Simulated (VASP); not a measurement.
# Li3Ti8O16 (a cell with a defect) in VASP: notebook

The runs below take Li3Ti8O16 (a cell with a defect) through single point, with LDA.

Program: VASP 6.6.1. These are calculated values, not measurements. Logs are shortened: lines on timing, memory, paths and dates and some standing lists are left out, and cuts for length are marked.

## Step 1: The cell of the first run

The cell holds a defect, 27 atoms: a = 5.905 Å, b = 5.905 Å, c = 9.766 Å, α = 90.00°, β = 90.00°, γ = 60.06°.

## Step 2: Single point, LDA

INCAR

```
SYSTEM = Li3Ti8O16
PREC = Accurate
ENCUT = 520
EDIFF = 1E-6
ISMEAR = -1
SIGMA = 0.05
LREAL = Auto
LASPH = .TRUE.
NELM = 60
ALGO = Normal
ISIF = 2
LWAVE = .FALSE.
LCHARG = .FALSE.
NBANDS = 120
```

KPOINTS

```
Automatic mesh
0
G
  2 2 1
  0 0 0
```

POSCAR

```
Li3Ti8O16
1.0
   -2.9551890000     -5.1126200000      0.0000000000
    2.9551890000     -5.1126200000      0.0000000000
    0.0000000000      0.0000000000      9.7657150000
Li Ti O
3 8 16
Direct
    0.3975255134      0.3151619150      0.9814437550
    0.1657495502      0.1522478757      0.5237404532
    0.9840599811      0.7220124437      0.9551886370
    0.8412261035      0.3322231260      0.8857006374
    0.1230897587      0.6102328822      0.3727530447
    0.3883594832      0.4098809493      0.6307781867
    0.1407767563      0.1259553693      0.1549912116
    0.3368957186      0.9061655690      0.8493182527
    0.6567210403      0.1166202211      0.3683806050
    0.8379894571      0.8637407712      0.6581904141
    0.6449017749      0.6279485445      0.1529227507
    0.7198963436      0.2871998223      0.2148639398
    0.0490622205      0.0002666950      0.9754943698
    0.4760164019      0.4693501616      0.4373463694
    0.1816600901      0.7967814918      0.7440520228
    0.2409838096      0.2599335282      0.3062960572
    0.0143741608      0.5300433786      0.5635839260
    0.9621690639      0.4755673609      0.0448303068
    0.1722802924      0.2678071775      0.8199399634
    0.2956963928      0.7530613870      0.2266091116
    0.5244407727      0.5470450799      0.9631143239
    0.9814714954      0.9493584901      0.4833747452
    0.7319160182      0.2289025054      0.7019455309
    0.7349646874      0.8026422539      0.2948990422
    0.4984606510      0.0664747442      0.5618431421
    0.4296489538      1.0192559130      0.0490593879
    0.7133120999      0.8012929363      0.8147483313
```

Potentials or basis: VASP PAW LDA potentials, release 64 (Li_sv, Ti_sv, O).

Launch:

```
$ cat potpaw_LDA.64/Li_sv/POTCAR potpaw_LDA.64/Ti_sv/POTCAR potpaw_LDA.64/O/POTCAR > POTCAR
$ mpirun -np 1 vasp_std > vasp.out
```

OUTCAR:

```text
SYSTEM = Li3Ti8O16
   PREC = Accurate
   ENCUT = 520
   EDIFF = 1E-6
   ISMEAR = -1
   LREAL = Auto
   LASPH = .TRUE.
   NELM = 60
   ISIF = 2

 ion  position               nearest neighbor table
   1  0.398  0.315  0.981-  26 1.79  21 1.87  19 2.17   3 2.44
   2  0.166  0.152  0.524-  25 1.81  17 1.98  22 2.02   6 2.67
   3  0.984  0.722  0.955-  18 1.76  13 1.88  27 1.98   1 2.44
   4  0.841  0.332  0.886-  21 1.82  19 1.91  13 1.93  18 2.06  23 2.10   8 2.77
   5  0.123  0.610  0.373-  14 1.92  16 1.94  22 2.05  17 2.10  24 2.13  20 2.16   9 2.88   6 2.89

   6  0.388  0.410  0.631-  23 1.89  25 1.92  14 2.03  17 2.06  15 2.27   2 2.67   5 2.89
   7  0.141  0.126  0.155-  26 1.82  16 1.90  20 2.04  13 2.08  18 2.09  12 2.25
   8  0.337  0.906  0.849-  15 1.70  19 1.87  13 1.94  27 2.02  21 2.15  26 2.22   4 2.77
   9  0.657  0.117  0.368-  24 1.82  14 1.93  12 1.94  22 2.01  25 2.19  16 2.24   5 2.88
  10  0.838  0.864  0.658-  27 1.81  17 1.94  23 1.97  25 1.99  15 2.04  22 2.08
  11  0.645  0.628  0.153-  12 1.93  18 1.94  20 1.95  24 1.95  21 2.12  26 2.25
  12  0.720  0.287  0.215-  11 1.93   9 1.94   7 2.25
  13  0.049  0.000  0.975-   3 1.88   4 1.93   8 1.94   7 2.08
  14  0.476  0.469  0.437-   5 1.92   9 1.93   6 2.03
  15  0.182  0.797  0.744-   8 1.70  10 2.04   6 2.27
  16  0.241  0.260  0.306-   7 1.90   5 1.94   9 2.24
  17  0.014  0.530  0.564-  10 1.94   2 1.98   6 2.06   5 2.10
  18  0.962  0.476  0.045-   3 1.76  11 1.94   4 2.06   7 2.09
  19  0.172  0.268  0.820-   8 1.87   4 1.91   1 2.17
  20  0.296  0.753  0.227-  11 1.95   7 2.04   5 2.16
  21  0.524  0.547  0.963-   4 1.82   1 1.87  11 2.12   8 2.15
  22  0.981  0.949  0.483-   9 2.01   2 2.02   5 2.05  10 2.08
  23  0.732  0.229  0.702-   6 1.89  10 1.97   4 2.10
  24  0.735  0.803  0.295-   9 1.82  11 1.95   5 2.13
  25  0.498  0.066  0.562-   2 1.81   6 1.92  10 1.99   9 2.19
  26  0.430  0.019  0.049-   1 1.79   7 1.82   8 2.22  11 2.25
  27  0.713  0.801  0.815-  10 1.81   3 1.98   8 2.02

  LATTYP: Found a base centered orthorhombic cell.
 ALAT       =     5.9103780000
 B/A-ratio  =     1.7300483996
 C/A-ratio  =     1.6522995653

  Lattice vectors:

 A1 = (  -2.9551890000,   5.1126200000,   0.0000000000)
 A2 = (  -2.9551890000,  -5.1126200000,   0.0000000000)
 A3 = (   0.0000000000,   0.0000000000,   9.7657150000)

Analysis of symmetry for initial positions (statically):
=====================================================================
 Subroutine PRICEL returns:
 Original cell was already a primitive cell.

 Routine SETGRP: Setting up the symmetry group for a
 base centered orthorhombic supercell.

 Subroutine GETGRP returns: Found  1 space group operations
 (whereof  1 operations were pure point group operations)
 out of a pool of  8 trial point group operations.

[... 153 lines left out ...]
   PSTRESS=    0.0 pullay stress
   NELECT =     201.0000    total number of electrons
   NUPDOWN=      -1.0000    fix difference up-down
   EMIN   =  10.00;   EMAX   =-10.00  energy-range for DOS
   EFERMI =   0.00;   METHOD = LEGACY
   ISMEAR =    -1;   SIGMA  =   0.05  broadening in eV -4-tet -1-fermi 0-gaus
   EFERMI_NEDOS =   21; number of points for ismear=-14 and -15
   IALGO  =     38    algorithm
   IMIX   =      4    mixing-type and parameters
     AMIX     =   0.40;   BMIX     =  1.00
     AMIX_MAG =   1.60;   BMIX_MAG =  1.00
  volume/ion in A,a.u.               =      10.93        73.76
  Fermi-wavevector in a.u.,A,eV,Ry     =   1.440409  2.721979 28.229081  2.074779
  Thomas-Fermi vector in A             =   2.559157
   LORBIT       =      0    0 simple, 1 ext, 2 COOP (PROOUT), +10 PAW based schemes
   GGA     = CA    functional components
   LHFCALC =     F    Hartree Fock is set to
   AEXX    =    0.0000 exact exchange contribution
   IVDW    =     0    specifies the selected vdW correction
   LEPSILON=     F    determine dielectric tensor
   LRPA    =     F    only Hartree local field effects (RPA)
 non-spin polarized calculation
  energy-cutoff  :      520.00
  volume of cell :      295.10
 maximum number of plane-waves:      7966
 NGX is ok and might be reduce to    48
   NGX = 21   NGY = 21   NGZ = 37

 number of electron     200.9999985 magnetization

 Free energy of the ion-electron system (eV)
  ---------------------------------------------------
  ext. energy  EPLUGINS =         0.00000000
  ---------------------------------------------------
  free energy    TOTEN  =      -241.63268055 eV

  energy without entropy =     -241.45111741  energy(sigma->0) =     -241.54189898

 E-fermi :   6.1080     XC(G=0): -11.2525

 val. band max:        6.1010799475   @ k =   0.5000   0.0000   0.0000
 cond. band min:       6.1148245799   @ k =   0.5000   0.5000   0.0000
 fundamental gap:      0.0137446325
 Fermi energy:         6.1080207159

 k-point     1 :       0.0000    0.0000    0.0000
  band No.  band energies     occupation
      1     -51.8633      2.00000
      2     -51.8567      2.00000
      3     -51.8255      2.00000
      4     -51.8186      2.00000
      5     -51.8045      2.00000
      6     -51.7377      2.00000
[... 449 lines left out ...]
    111       7.0543      0.00000
    112       7.1470      0.00000
 [bands above 112 left out]

------------------------ aborting loop because EDIFF is reached ----------------------------------------

  FORCE on cell =-STRESS in cart. coord.  units (eV):
  Direction    XX          YY          ZZ          XY          YZ          ZX
  --------------------------------------------------------------------------------------
  -------------------------------------------------------------------------------------
  Total      -10.3186955    -11.4354621    -13.2402184      0.0593279     -4.0984472      1.5883017
  in kB      -56.0237996    -62.0871154    -71.8857673      0.3221118    -22.2519007      8.6234444
  external PRESSURE =     -63.3322275 kB  Pullay stress =       0.0000000 kB

 VOLUME and BASIS-vectors are now :
 -----------------------------------------------------------------------------
  energy-cutoff  :      520.00
  volume of cell :      295.10
      direct lattice vectors                 reciprocal lattice vectors
    -2.955189000 -5.112620000  0.000000000    -0.169193916 -0.097797216  0.000000000
     2.955189000 -5.112620000  0.000000000     0.169193916 -0.097797216  0.000000000
     0.000000000  0.000000000  9.765715000     0.000000000  0.000000000  0.102399056

 POSITION                                       TOTAL-FORCE (eV/Angst)
 -----------------------------------------------------------------------------------
     -0.24340     -3.64370      9.58450         0.172764      0.315562      0.144888
     -0.03990     -1.62580      5.11470         0.395989      0.955551     -0.396237
     -0.77440     -8.72250      9.32810         0.752985     -0.458006     -0.447855
     -1.50420     -5.99940      8.64950        -1.214064     -1.029729     -0.964639
      1.43960     -3.74920      3.64020         0.361380     -1.222663     -0.030094
      0.06360     -4.08110      6.16000        -0.047285     -0.280364     -1.023566
[... 19 lines left out ...]
     -1.21279     -2.29508      0.47910        -1.425057     -0.086599      0.577422
      0.26000     -7.74360      7.95660        -0.091108      1.250126      0.100420
 -----------------------------------------------------------------------------------
    total drift:                               -0.014703     -0.001204      0.000187

  FREE ENERGIE OF THE ION-ELECTRON SYSTEM (eV)
  ---------------------------------------------------
  free  energy   TOTEN  =      -241.6326805490 eV

  energy  without entropy=     -241.4511174097  energy(sigma->0) =     -241.54189898
```

stdout:

```text
POSCAR found type information on POSCAR LiTiO
 POSCAR found :  3 types and      27 ions
 scaLAPACK will be used
 LDA part: xc-table for (Slater(with rela. corr.)+CA(PZ))
 , standard interpolation
 POSCAR, INCAR and KPOINTS ok, starting setup
 FFT: planning ... GRIDC
 FFT: planning ... GRID_SOFT
 FFT: planning ... GRID
 WAVECAR not read
 entering main loop
```

Wall time 6.9 min (1 thread of Intel Xeon Platinum 8488C (Sapphire Rapids), shared host); peak memory 0.39 GiB.

Results:

| Quantity | Value |
| --- | --- |
| Free energy | -241.6327 eV |
| Largest force | 4.576 eV/Å |
| Band gap on the k mesh | zero (an odd number of electrons rules out a gap without spin polarisation) |

Forces on the atoms (eV/Å):
```
Li   0.173  0.316  0.145
Li   0.396  0.956 -0.396
Li   0.753 -0.458 -0.448
Ti  -1.214 -1.030 -0.965
Ti   0.361 -1.223 -0.030
Ti  -0.047 -0.280 -1.024
Ti  -0.510  1.171  0.407
Ti  -1.412 -2.943  3.207
Ti   0.813 -0.988  0.581
Ti   0.168 -0.537 -1.066
Ti   1.552  1.373  0.696
O   -1.255 -1.099 -0.005
O    1.706  0.812 -0.023
O    0.789  0.685  2.529
O   -1.110  3.110 -2.966
O    0.142 -0.346  0.283
O   -0.685 -0.729 -0.584
O   -0.538  0.615  0.833
O   -0.453 -1.056 -1.142
O    1.380  0.210 -0.189
O    0.913  0.509 -0.025
O    0.648  0.428 -1.631
O    1.006 -1.169  2.294
O   -1.654  0.375 -0.891
O   -0.404  0.134 -0.269
O   -1.425 -0.087  0.577
O   -0.091  1.250  0.100
```

Caveat: the k points lie up to 0.64 Å⁻¹ apart, too coarse for converged energies and pressures of a metal; the cutoff is under 1.25 times the usual one of these potentials, so pressure, stress and relaxed cells hold a basis-set (Pulay) error; the atoms stand as in a frame of molecular dynamics; an odd number of electrons without spin polarisation forces a metal; a magnetic or distorted state may lie lower; semilocal functionals often make such compounds metallic where correlation or magnetic order opens a gap, which also shifts bond lengths.

(Part 1 of 2 ends here.)
